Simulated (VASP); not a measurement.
# Cu2P2O7 with r2SCAN: from relaxation to properties, part 6 of 9

Aim: relax Cu2P2O7, then compute properties on the relaxed cell. The start is a cell from a database of measured crystal structures.

VASP 6.6.1; r2SCAN, no spin polarisation; plane waves and PAW (Cu, P, O).

Still holding for the runs below: This run has no spin polarisation, although Cu can carry a moment.

So far. Step 5 (Band structure (r2SCAN)): Of the bands kept, 2 cross the Fermi level on this path. Step 6 (Total and projected DOS (r2SCAN)): The finer mesh and the other smearing move the Fermi level by +0.01 eV from the 5×5×3 run, a small shift, which tests the Fermi level alone. Of the states within 0.3 eV of the Fermi level, the largest shares in the PAW spheres are Cu d 63 % and O p 25 %. The rest lies in smaller channels or between the spheres.

**7. Volume scan with r2SCAN**

An equation of state needs energies on both sides of the minimum, all on one mesh and cutoff.

Contents of INCAR:

```
SYSTEM = Cu2P2O7
PREC = Accurate
ENCUT = 520
EDIFF = 1E-06
NELM = 100
ISMEAR = 0
SIGMA = 0.05
LREAL = Auto
ALGO = Normal
METAGGA = R2SCAN
LASPH = .TRUE.
NBANDS = 96
LORBIT = 11
LWAVE = .FALSE.
LCHARG = .FALSE.
KPAR = 8
ISIF = 2
```

Contents of POSCAR:

```
Cu2P2O7
1.0
    3.4201215346     -3.9979900832     -0.0138477843
    3.4201215346      3.9979900832     -0.0138477843
   -3.0873831073      0.0000000000      8.4081285062
Cu P O
4 4 14
Direct
    0.6712906141      0.2917283905      0.5063433623
    0.7082716095      0.3287093859      0.9936566377
    0.3287093859      0.7082716095      0.4936566377
    0.2917283905      0.6712906141      0.0063433623
    0.1880462677      0.2037321383      0.2063922874
    0.7962678617      0.8119537323      0.2936077126
    0.8119537323      0.7962678617      0.7936077126
    0.2037321383      0.1880462677      0.7063922874
    0.9562208142      0.0437791858      0.2500000000
    0.0437791858      0.9562208142      0.7500000000
    0.3755296091      0.3759302202      0.3643866318
    0.6240697798      0.6244703909      0.1356133682
    0.6244703909      0.6240697798      0.6356133682
    0.3759302202      0.3755296091      0.8643866318
    0.0644153125      0.3759803735      0.1141831193
    0.6240196265      0.9355846875      0.3858168807
    0.9355846875      0.6240196265      0.8858168807
    0.3759803735      0.0644153125      0.6141831193
    0.3272913489      0.0266013310      0.1190189529
    0.9733986690      0.6727086511      0.3809810471
    0.6727086511      0.9733986690      0.8809810471
    0.0266013310      0.3272913489      0.6190189529
```

Contents of KPOINTS:

```
Automatic mesh
0
Gamma
5 5 3
0 0 0
```

Potentials, in the order of the species: Cu, P and O (PBE family, release 64).

Launch:

```console
$ mpirun -np 8 vasp_std
```

The program printed:

```text
[... set-up lines as in an earlier step ...]
 entering main loop
       N       E                     dE             d eps       ncg     rms          rms(c)
DAV:   1     0.217853749055E+04    0.21785E+04   -0.66898E+04  4672   0.196E+03
DAV:   2     0.192048203148E+03   -0.19865E+04   -0.17912E+04  5008   0.573E+02
DAV:   3    -0.226680885070E+03   -0.41873E+03   -0.40049E+03  5272   0.265E+02
DAV:   4    -0.266645819734E+03   -0.39965E+02   -0.39152E+02  7176   0.884E+01
DAV:   5    -0.267734453166E+03   -0.10886E+01   -0.10812E+01  7464   0.179E+01    0.562E+01
DAV:   6    -0.204442325647E+03    0.63292E+02   -0.14571E+02  7560   0.113E+02    0.321E+01
DAV:   7    -0.200833313434E+03    0.36090E+01   -0.44390E+01  6336   0.160E+02    0.154E+01
DAV:   8    -0.200825683863E+03    0.76296E-02   -0.76149E+00  8216   0.253E+01    0.366E+00
DAV:   9    -0.200889600329E+03   -0.63916E-01   -0.11656E+00  7984   0.117E+01    0.168E+00
DAV:  10    -0.200884900018E+03    0.47003E-02   -0.19530E-01  7592   0.681E+00    0.803E-01
DAV:  11    -0.200893606217E+03   -0.87062E-02   -0.33627E-02  7024   0.154E+00    0.405E-01
DAV:  12    -0.200893153599E+03    0.45262E-03   -0.61968E-03  7408   0.806E-01    0.234E-01
DAV:  13    -0.200893355682E+03   -0.20208E-03   -0.65068E-04  6920   0.139E-01    0.655E-02
DAV:  14    -0.200893305804E+03    0.49878E-04   -0.12058E-04  7560   0.124E-01    0.323E-02
DAV:  15    -0.200893298179E+03    0.76249E-05   -0.95841E-05  7096   0.535E-02    0.109E-02
DAV:  16    -0.200893298546E+03   -0.36720E-06   -0.21228E-06  4192   0.968E-03
   1 F= -.20089330E+03 E0= -.20088139E+03  d E =-.238081E-01
```

The job ended after 2.6 min (8 MPI ranks of Intel Xeon 6975P-C (Granite Rapids), shared host; peak memory 4.5 GiB; 21 min of CPU time).

OUTCAR, selected parts (step 7):

```text
   ENCUT  =  520.0 eV  38.22 Ry    6.18 a.u.   9.78  9.78 16.65*2*pi/ulx,y,z

   NELECT =     148.0000    total number of electrons

 E-fermi :   4.3642

 k-point     1 :       0.0000    0.0000    0.0000
  band No.  band energies     occupation
    ...
     70       3.2312      2.00000
     71       3.2325      2.00000
     72       3.4622      2.00000
     73       3.5705      2.00000
     74       4.3742      0.77646
     75       4.4644      0.00457
     76       5.0366      0.00000
     77       8.8742      0.00000
     78      11.0182      0.00000
     79      11.6424      0.00000
    ...

  Total       16.3853850     24.2070878     20.1875039      0.0000000      0.0000000      2.5985556
  in kB      114.3406879    168.9221874    140.8726791      0.0000000      0.0000000     18.1332715
  external PRESSURE =     141.3785181 kB  Pullay stress =       0.0000000 kB

 POSITION                                       TOTAL-FORCE (eV/Angst)
 -----------------------------------------------------------------------------------
      1.73037     -1.51749      4.24406         0.032945      0.084090      0.000196
      0.47880     -1.51749      8.34043        -0.032945      0.084090     -0.000196
      2.02249      1.51749      4.13637        -0.032945     -0.084090     -0.000196
      3.27406      1.51749      0.04000         0.032945     -0.084090      0.000196
      0.70272      0.06271      1.72995        -0.063057      0.098588      0.224771
      4.59383      0.06271      2.44642         0.063057      0.098588     -0.224771
      3.05014     -0.06271      6.65049         0.063057     -0.098588     -0.224771
     -0.84097     -0.06271      5.93401        -0.063057     -0.098588      0.224771
      2.64828     -3.64793      2.08818         0.000000      0.319182      0.000000
      1.10458      3.64793      6.29225         0.000000     -0.319182      0.000000
      1.44508      0.00160      3.05340         0.515595     -0.078194      0.755939
      3.85147      0.00160      1.12297        -0.515595     -0.078194     -0.755939
      2.30778     -0.00160      5.32703        -0.515595      0.078194     -0.755939
     -0.09861     -0.00160      7.25747         0.515595      0.078194      0.755939
      1.15368      1.24563      0.95397         0.616379      0.991620     -0.605736
      4.14287      1.24563      3.22240        -0.616379      0.991620      0.605736
      2.59918     -1.24563      7.42647        -0.616379     -0.991620      0.605736
     -0.39001     -1.24563      5.15803         0.616379     -0.991620     -0.605736
      0.84290     -1.20216      0.99583         0.329198     -1.179746     -0.671768
      4.45365     -1.20216      3.18054        -0.329198     -1.179746      0.671768
      2.90996      1.20216      7.38461        -0.329198      1.179746      0.671768
     -0.70079      1.20216      5.19989         0.329198      1.179746     -0.671768
 -----------------------------------------------------------------------------------
    total drift:                               -0.000000      0.000000      0.000000

  FREE ENERGIE OF THE ION-ELECTRON SYSTEM (eV)
  ---------------------------------------------------
  free  energy   TOTEN  =      -200.8932985464 eV

  energy  without entropy=     -200.8694904641  energy(sigma->0) =     -200.88139451

[... 4 parts as in an earlier step ...]

[... 12 further parts left out ...]
```

The scan keeps the cell's shape and the fractional positions fixed.

This step gave:

```yaml
scf_cycles: 16
bands: 96
irreducible_k_points: 24
free_energy_toten: -200.8933 eV
energy_at_zero_smearing: -200.8814 eV
fermi_energy: 4.364 eV
pressure: 14.14 GPa
```

Force by atom:

| atom | x (eV/Å) | y (eV/Å) | z (eV/Å) | size |
| --- | --- | --- | --- | --- |
| Cu1 | 0.03 | 0.08 | 0.00 | 0.09 |
| Cu2 | -0.03 | 0.08 | 0.00 | 0.09 |
| Cu3 | -0.03 | -0.08 | 0.00 | 0.09 |
| Cu4 | 0.03 | -0.08 | 0.00 | 0.09 |
| P5 | -0.06 | 0.10 | 0.22 | 0.25 |
| P6 | 0.06 | 0.10 | -0.22 | 0.25 |
| P7 | 0.06 | -0.10 | -0.22 | 0.25 |
| P8 | -0.06 | -0.10 | 0.22 | 0.25 |
| O9 | 0.00 | 0.32 | 0.00 | 0.32 |
| O10 | 0.00 | -0.32 | 0.00 | 0.32 |
| O11 | 0.52 | -0.08 | 0.76 | 0.92 |
| O12 | -0.52 | -0.08 | -0.76 | 0.92 |
| O13 | -0.52 | 0.08 | -0.76 | 0.92 |
| O14 | 0.52 | 0.08 | 0.76 | 0.92 |
| O15 | 0.62 | 0.99 | -0.61 | 1.32 |
| O16 | -0.62 | 0.99 | 0.61 | 1.32 |
| O17 | -0.62 | -0.99 | 0.61 | 1.32 |
| O18 | 0.62 | -0.99 | -0.61 | 1.32 |
| O19 | 0.33 | -1.18 | -0.67 | 1.40 |
| O20 | -0.33 | -1.18 | 0.67 | 1.40 |
| O21 | -0.33 | 1.18 | 0.67 | 1.40 |
| O22 | 0.33 | 1.18 | -0.67 | 1.40 |

The pressure here is 14.14 GPa.

**8. Volume scan with r2SCAN (run 2)**

INCAR is that of step 7.

Changes to POSCAR since step 7:

```diff
@@ -2,5 +2,5 @@
 1.0
-    3.4201215346     -3.9979900832     -0.0138477843
-    3.4201215346      3.9979900832     -0.0138477843
-   -3.0873831073      0.0000000000      8.4081285062
+    3.4442076911     -4.0261458706     -0.0139453072
+    3.4442076911      4.0261458706     -0.0139453072
+   -3.1091259582      0.0000000000      8.4673426297
 Cu P O
```

KPOINTS is that of step 7.

Launch:

```console
$ mpirun -np 8 vasp_std
```

The program printed:

```text
[... set-up lines as in an earlier step ...]
 entering main loop
       N       E                     dE             d eps       ncg     rms          rms(c)
DAV:   1     0.216609260549E+04    0.21661E+04   -0.67021E+04  4624   0.194E+03
DAV:   2     0.186615947105E+03   -0.19795E+04   -0.17883E+04  5000   0.564E+02
DAV:   3    -0.227420525684E+03   -0.41404E+03   -0.39670E+03  5216   0.264E+02
DAV:   4    -0.266865417991E+03   -0.39445E+02   -0.38585E+02  7128   0.877E+01
DAV:   5    -0.268089957065E+03   -0.12245E+01   -0.12160E+01  7472   0.178E+01    0.547E+01
DAV:   6    -0.204949342285E+03    0.63141E+02   -0.14734E+02  7536   0.112E+02    0.316E+01
DAV:   7    -0.201136430164E+03    0.38129E+01   -0.43713E+01  6312   0.160E+02    0.151E+01
DAV:   8    -0.201180868664E+03   -0.44439E-01   -0.77664E+00  8232   0.248E+01    0.364E+00
DAV:   9    -0.201249589193E+03   -0.68721E-01   -0.11382E+00  7952   0.117E+01    0.170E+00
DAV:  10    -0.201245289952E+03    0.42992E-02   -0.20183E-01  7552   0.700E+00    0.794E-01
DAV:  11    -0.201254120574E+03   -0.88306E-02   -0.34103E-02  7032   0.156E+00    0.392E-01
DAV:  12    -0.201253711006E+03    0.40957E-03   -0.64473E-03  7384   0.766E-01    0.222E-01
DAV:  13    -0.201253912112E+03   -0.20111E-03   -0.59725E-04  6776   0.129E-01    0.636E-02
DAV:  14    -0.201253869388E+03    0.42724E-04   -0.98830E-05  7552   0.111E-01    0.266E-02
DAV:  15    -0.201253862649E+03    0.67388E-05   -0.77929E-05  7080   0.468E-02    0.103E-02
DAV:  16    -0.201253862876E+03   -0.22748E-06   -0.23665E-06  4320   0.968E-03
   1 F= -.20125386E+03 E0= -.20124193E+03  d E =-.238703E-01
```

Wall time 2.6 min (8 MPI ranks); peak memory 4.5 GiB.

From OUTCAR (step 8):

```text
   ENCUT  =  520.0 eV  38.22 Ry    6.18 a.u.   9.85  9.85 16.77*2*pi/ulx,y,z

   NELECT =     148.0000    total number of electrons

 E-fermi :   4.0802

 k-point     1 :       0.0000    0.0000    0.0000
  band No.  band energies     occupation
    ...
     70       2.9847      2.00000
     71       2.9875      2.00000
     72       3.2157      2.00000
     73       3.2869      2.00000
     74       4.0936      0.70273
     75       4.1732      0.00850
     76       4.7410      0.00000
     77       8.4842      0.00000
     78      10.6871      0.00000
     79      11.2430      0.00000
    ...

  Total       10.5906222     15.6541598     13.0119232      0.0000000      0.0000000      1.7065727
  in kB       72.3639468    106.9622511     88.9082909      0.0000000      0.0000000     11.6607254
  external PRESSURE =      89.4114963 kB  Pullay stress =       0.0000000 kB

 POSITION                                       TOTAL-FORCE (eV/Angst)
 -----------------------------------------------------------------------------------
      1.74255     -1.52817      4.27395         0.020286      0.052089     -0.002205
      0.48217     -1.52817      8.39917        -0.020286      0.052089      0.002205
      2.03674      1.52817      4.16550        -0.020286     -0.052089      0.002205
      3.29712      1.52817      0.04028         0.020286     -0.052089     -0.002205
      0.70767      0.06315      1.74213        -0.037858      0.064309      0.144943
      4.62619      0.06315      2.46365         0.037858      0.064309     -0.144943
      3.07162     -0.06315      6.69732         0.037858     -0.064309     -0.144943
     -0.84690     -0.06315      5.97580        -0.037858     -0.064309      0.144943
      2.66693     -3.67362      2.10289         0.000000      0.205904     -0.000000
      1.11236      3.67362      6.33656         0.000000     -0.205904     -0.000000
      1.45526      0.00161      3.07491         0.329084     -0.050988      0.487434
      3.87859      0.00161      1.13087        -0.329084     -0.050988     -0.487434
      2.32403     -0.00161      5.36454        -0.329084      0.050988     -0.487434
     -0.09930     -0.00161      7.30858         0.329084      0.050988      0.487434
      1.16180      1.25441      0.96069         0.394265      0.635597     -0.390597
      4.17205      1.25441      3.24509        -0.394265      0.635597      0.390597
      2.61748     -1.25441      7.47877        -0.394265     -0.635597      0.390597
     -0.39276     -1.25441      5.19436         0.394265     -0.635597     -0.390597
      0.84883     -1.21062      1.00284         0.203990     -0.757117     -0.429850
      4.48502     -1.21062      3.20294        -0.203990     -0.757117      0.429850
      2.93045      1.21062      7.43661        -0.203990      0.757117      0.429850
     -0.70573      1.21062      5.23651         0.203990      0.757117     -0.429850
 -----------------------------------------------------------------------------------
    total drift:                               -0.000000      0.000000      0.000000

  FREE ENERGIE OF THE ION-ELECTRON SYSTEM (eV)
  ---------------------------------------------------
  free  energy   TOTEN  =      -201.2538628764 eV

  energy  without entropy=     -201.2299925304  energy(sigma->0) =     -201.24192770

[... 4 parts as in an earlier step ...]

[... 12 further parts left out ...]
```

Numbers from this step:

```yaml
free_energy_toten: -201.2539 eV
energy_at_zero_smearing: -201.2419 eV
fermi_energy: 4.080 eV
pressure: 8.941 GPa
```

Force by atom:

| atom | x (eV/Å) | y (eV/Å) | z (eV/Å) | size |
| --- | --- | --- | --- | --- |
| Cu1 | 0.020 | 0.052 | -0.002 | 0.056 |
| Cu2 | -0.020 | 0.052 | 0.002 | 0.056 |
| Cu3 | -0.020 | -0.052 | 0.002 | 0.056 |
| Cu4 | 0.020 | -0.052 | -0.002 | 0.056 |
| P5 | -0.038 | 0.064 | 0.145 | 0.163 |
| P6 | 0.038 | 0.064 | -0.145 | 0.163 |
| P7 | 0.038 | -0.064 | -0.145 | 0.163 |
| P8 | -0.038 | -0.064 | 0.145 | 0.163 |
| O9 | 0.000 | 0.206 | 0.000 | 0.206 |
| O10 | 0.000 | -0.206 | 0.000 | 0.206 |
| O11 | 0.329 | -0.051 | 0.487 | 0.590 |
| O12 | -0.329 | -0.051 | -0.487 | 0.590 |
| O13 | -0.329 | 0.051 | -0.487 | 0.590 |
| O14 | 0.329 | 0.051 | 0.487 | 0.590 |
| O15 | 0.394 | 0.636 | -0.391 | 0.844 |
| O16 | -0.394 | 0.636 | 0.391 | 0.844 |
| O17 | -0.394 | -0.636 | 0.391 | 0.844 |
| O18 | 0.394 | -0.636 | -0.391 | 0.844 |
| O19 | 0.204 | -0.757 | -0.430 | 0.894 |
| O20 | -0.204 | -0.757 | 0.430 | 0.894 |
| O21 | -0.204 | 0.757 | 0.430 | 0.894 |
| O22 | 0.204 | 0.757 | -0.430 | 0.894 |

The pressure falls from 14.14 to 8.94 GPa.

The run ends at a pressure of 8.94 GPa, with forces up to 0.89 eV/Å.

**9. Volume scan with r2SCAN (run 3)**

INCAR is that of step 8.

Changes to POSCAR since step 8:

```diff
@@ -2,5 +2,5 @@
 1.0
-    3.4442076911     -4.0261458706     -0.0139453072
-    3.4442076911      4.0261458706     -0.0139453072
-   -3.1091259582      0.0000000000      8.4673426297
+    3.4679615982     -4.0539132713     -0.0140414847
+    3.4679615982      4.0539132713     -0.0140414847
+   -3.1305688838      0.0000000000      8.5257399415
 Cu P O
```

KPOINTS is that of step 8.

Launch:

```console
$ mpirun -np 8 vasp_std
```

The program printed:

```text
[... set-up lines as in an earlier step ...]
 entering main loop
       N       E                     dE             d eps       ncg     rms          rms(c)
DAV:   1     0.214653943064E+04    0.21465E+04   -0.66753E+04  4672   0.193E+03
DAV:   2     0.183577999972E+03   -0.19630E+04   -0.17772E+04  5024   0.561E+02
DAV:   3    -0.228083939064E+03   -0.41166E+03   -0.39445E+03  5288   0.261E+02
DAV:   4    -0.267162465181E+03   -0.39079E+02   -0.38198E+02  7112   0.876E+01
[...]
DAV:  14    -0.201463720119E+03    0.35476E-04   -0.86940E-05  7488   0.914E-02    0.232E-02
DAV:  15    -0.201463713405E+03    0.67137E-05   -0.58011E-05  7080   0.369E-02    0.103E-02
DAV:  16    -0.201463713373E+03    0.31938E-07   -0.28470E-06  4448   0.966E-03
   1 F= -.20146371E+03 E0= -.20145179E+03  d E =-.238533E-01
```

It took 2.6 min on 8 MPI ranks; peak memory 4.6 GiB.

From OUTCAR (step 9):

```text
  Total        5.1970249      7.6496931      6.3301307      0.0000000      0.0000000      0.8569253
  in kB       34.7856981     51.2023552     42.3700135      0.0000000      0.0000000      5.7357328
  external PRESSURE =      42.7860223 kB  Pullay stress =       0.0000000 kB

 POSITION                                       TOTAL-FORCE (eV/Angst)
 -----------------------------------------------------------------------------------
      1.75457     -1.53871      4.30343         0.008642      0.024504     -0.002830
      0.48550     -1.53871      8.45710        -0.008642      0.024504      0.002830
      2.05078      1.53871      4.19423        -0.008642     -0.024504      0.002830
      3.31985      1.53871      0.04056         0.008642     -0.024504     -0.002830
      0.71255      0.06359      1.75415        -0.021323      0.032282      0.070422
      4.65809      0.06359      2.48064         0.021323      0.032282     -0.070422
      3.09281     -0.06359      6.74351         0.021323     -0.032282     -0.070422
     -0.85274     -0.06359      6.01702        -0.021323     -0.032282      0.070422
      2.68532     -3.69896      2.11739        -0.000000      0.098875     -0.000000
      1.12003      3.69896      6.38026        -0.000000     -0.098875     -0.000000
      1.46530      0.00162      3.09611         0.160107     -0.021645      0.233326
      3.90534      0.00162      1.13867        -0.160107     -0.021645     -0.233326
      2.34006     -0.00162      5.40154        -0.160107      0.021645     -0.233326
     -0.09999     -0.00162      7.35898         0.160107      0.021645      0.233326
[...]
-----------------------------------------------------------------------------------
    total drift:                               -0.000000      0.000000      0.000000

  FREE ENERGIE OF THE ION-ELECTRON SYSTEM (eV)
  ---------------------------------------------------
  free  energy   TOTEN  =      -201.4637133732 eV

  energy  without entropy=     -201.4398600683  energy(sigma->0) =     -201.45178672

[... 1 part as in an earlier step ...]

[... 2 further parts left out ...]
[key lines of the parts left out:]
E-fermi :   3.8076
```

The pressure falls from 8.94 to 4.28 GPa.

The run ends at a pressure of 4.28 GPa, with forces up to 0.42 eV/Å.

**10. Volume scan with r2SCAN (run 4)**

INCAR is that of step 9.

Changes to POSCAR since step 9:

```diff
@@ -2,5 +2,5 @@
 1.0
-    3.4679615982     -4.0539132713     -0.0140414847
-    3.4679615982      4.0539132713     -0.0140414847
-   -3.1305688838      0.0000000000      8.5257399415
+    3.4913944820     -4.0813054081     -0.0141363625
+    3.4913944820      4.0813054081     -0.0141363625
+   -3.1517220179      0.0000000000      8.5833480399
 Cu P O
```

KPOINTS is that of step 9.

Launch:

```console
$ mpirun -np 8 vasp_std
```

The program printed:

```text
[... set-up lines as in an earlier step ...]
 entering main loop
       N       E                     dE             d eps       ncg     rms          rms(c)
[... 16 cycles as in an earlier step ...]
   1 F= -.20153744E+03 E0= -.20152556E+03  d E =-.237643E-01
```

Wall time 2.6 min (8 MPI ranks); peak memory 4.6 GiB.

From OUTCAR (step 10):

```text
[... 6 parts as in an earlier step ...]

[... 1 further part left out ...]
[key lines of the parts left out:]
E-fermi :   3.5460
```

The pressure falls from 4.28 to 0.09 GPa.

The run ends at a pressure of 0.09 GPa, with forces up to 0.0084 eV/Å.

[end of part 6 of 9]

[Lines on the potential files, build, host, timing and source positions are cut from VASP's logs without a mark.]

[Logs are printed without paths, hosts, clocks, repeated set-up lines and the standing remarks that a program may print on its own settings, such as how far it seeks lower states.]

[Hosts, paths, dates, database ids (printed as entryN), source tags and the programs' standing remarks are cut or masked in the printed files.]

[A measured line is paired with the nearest computed mode of its activity, which favours agreement.]

[In band tables of VASP the shares of atoms and orbitals are scaled to a sum of 1 inside the atoms' spheres.]
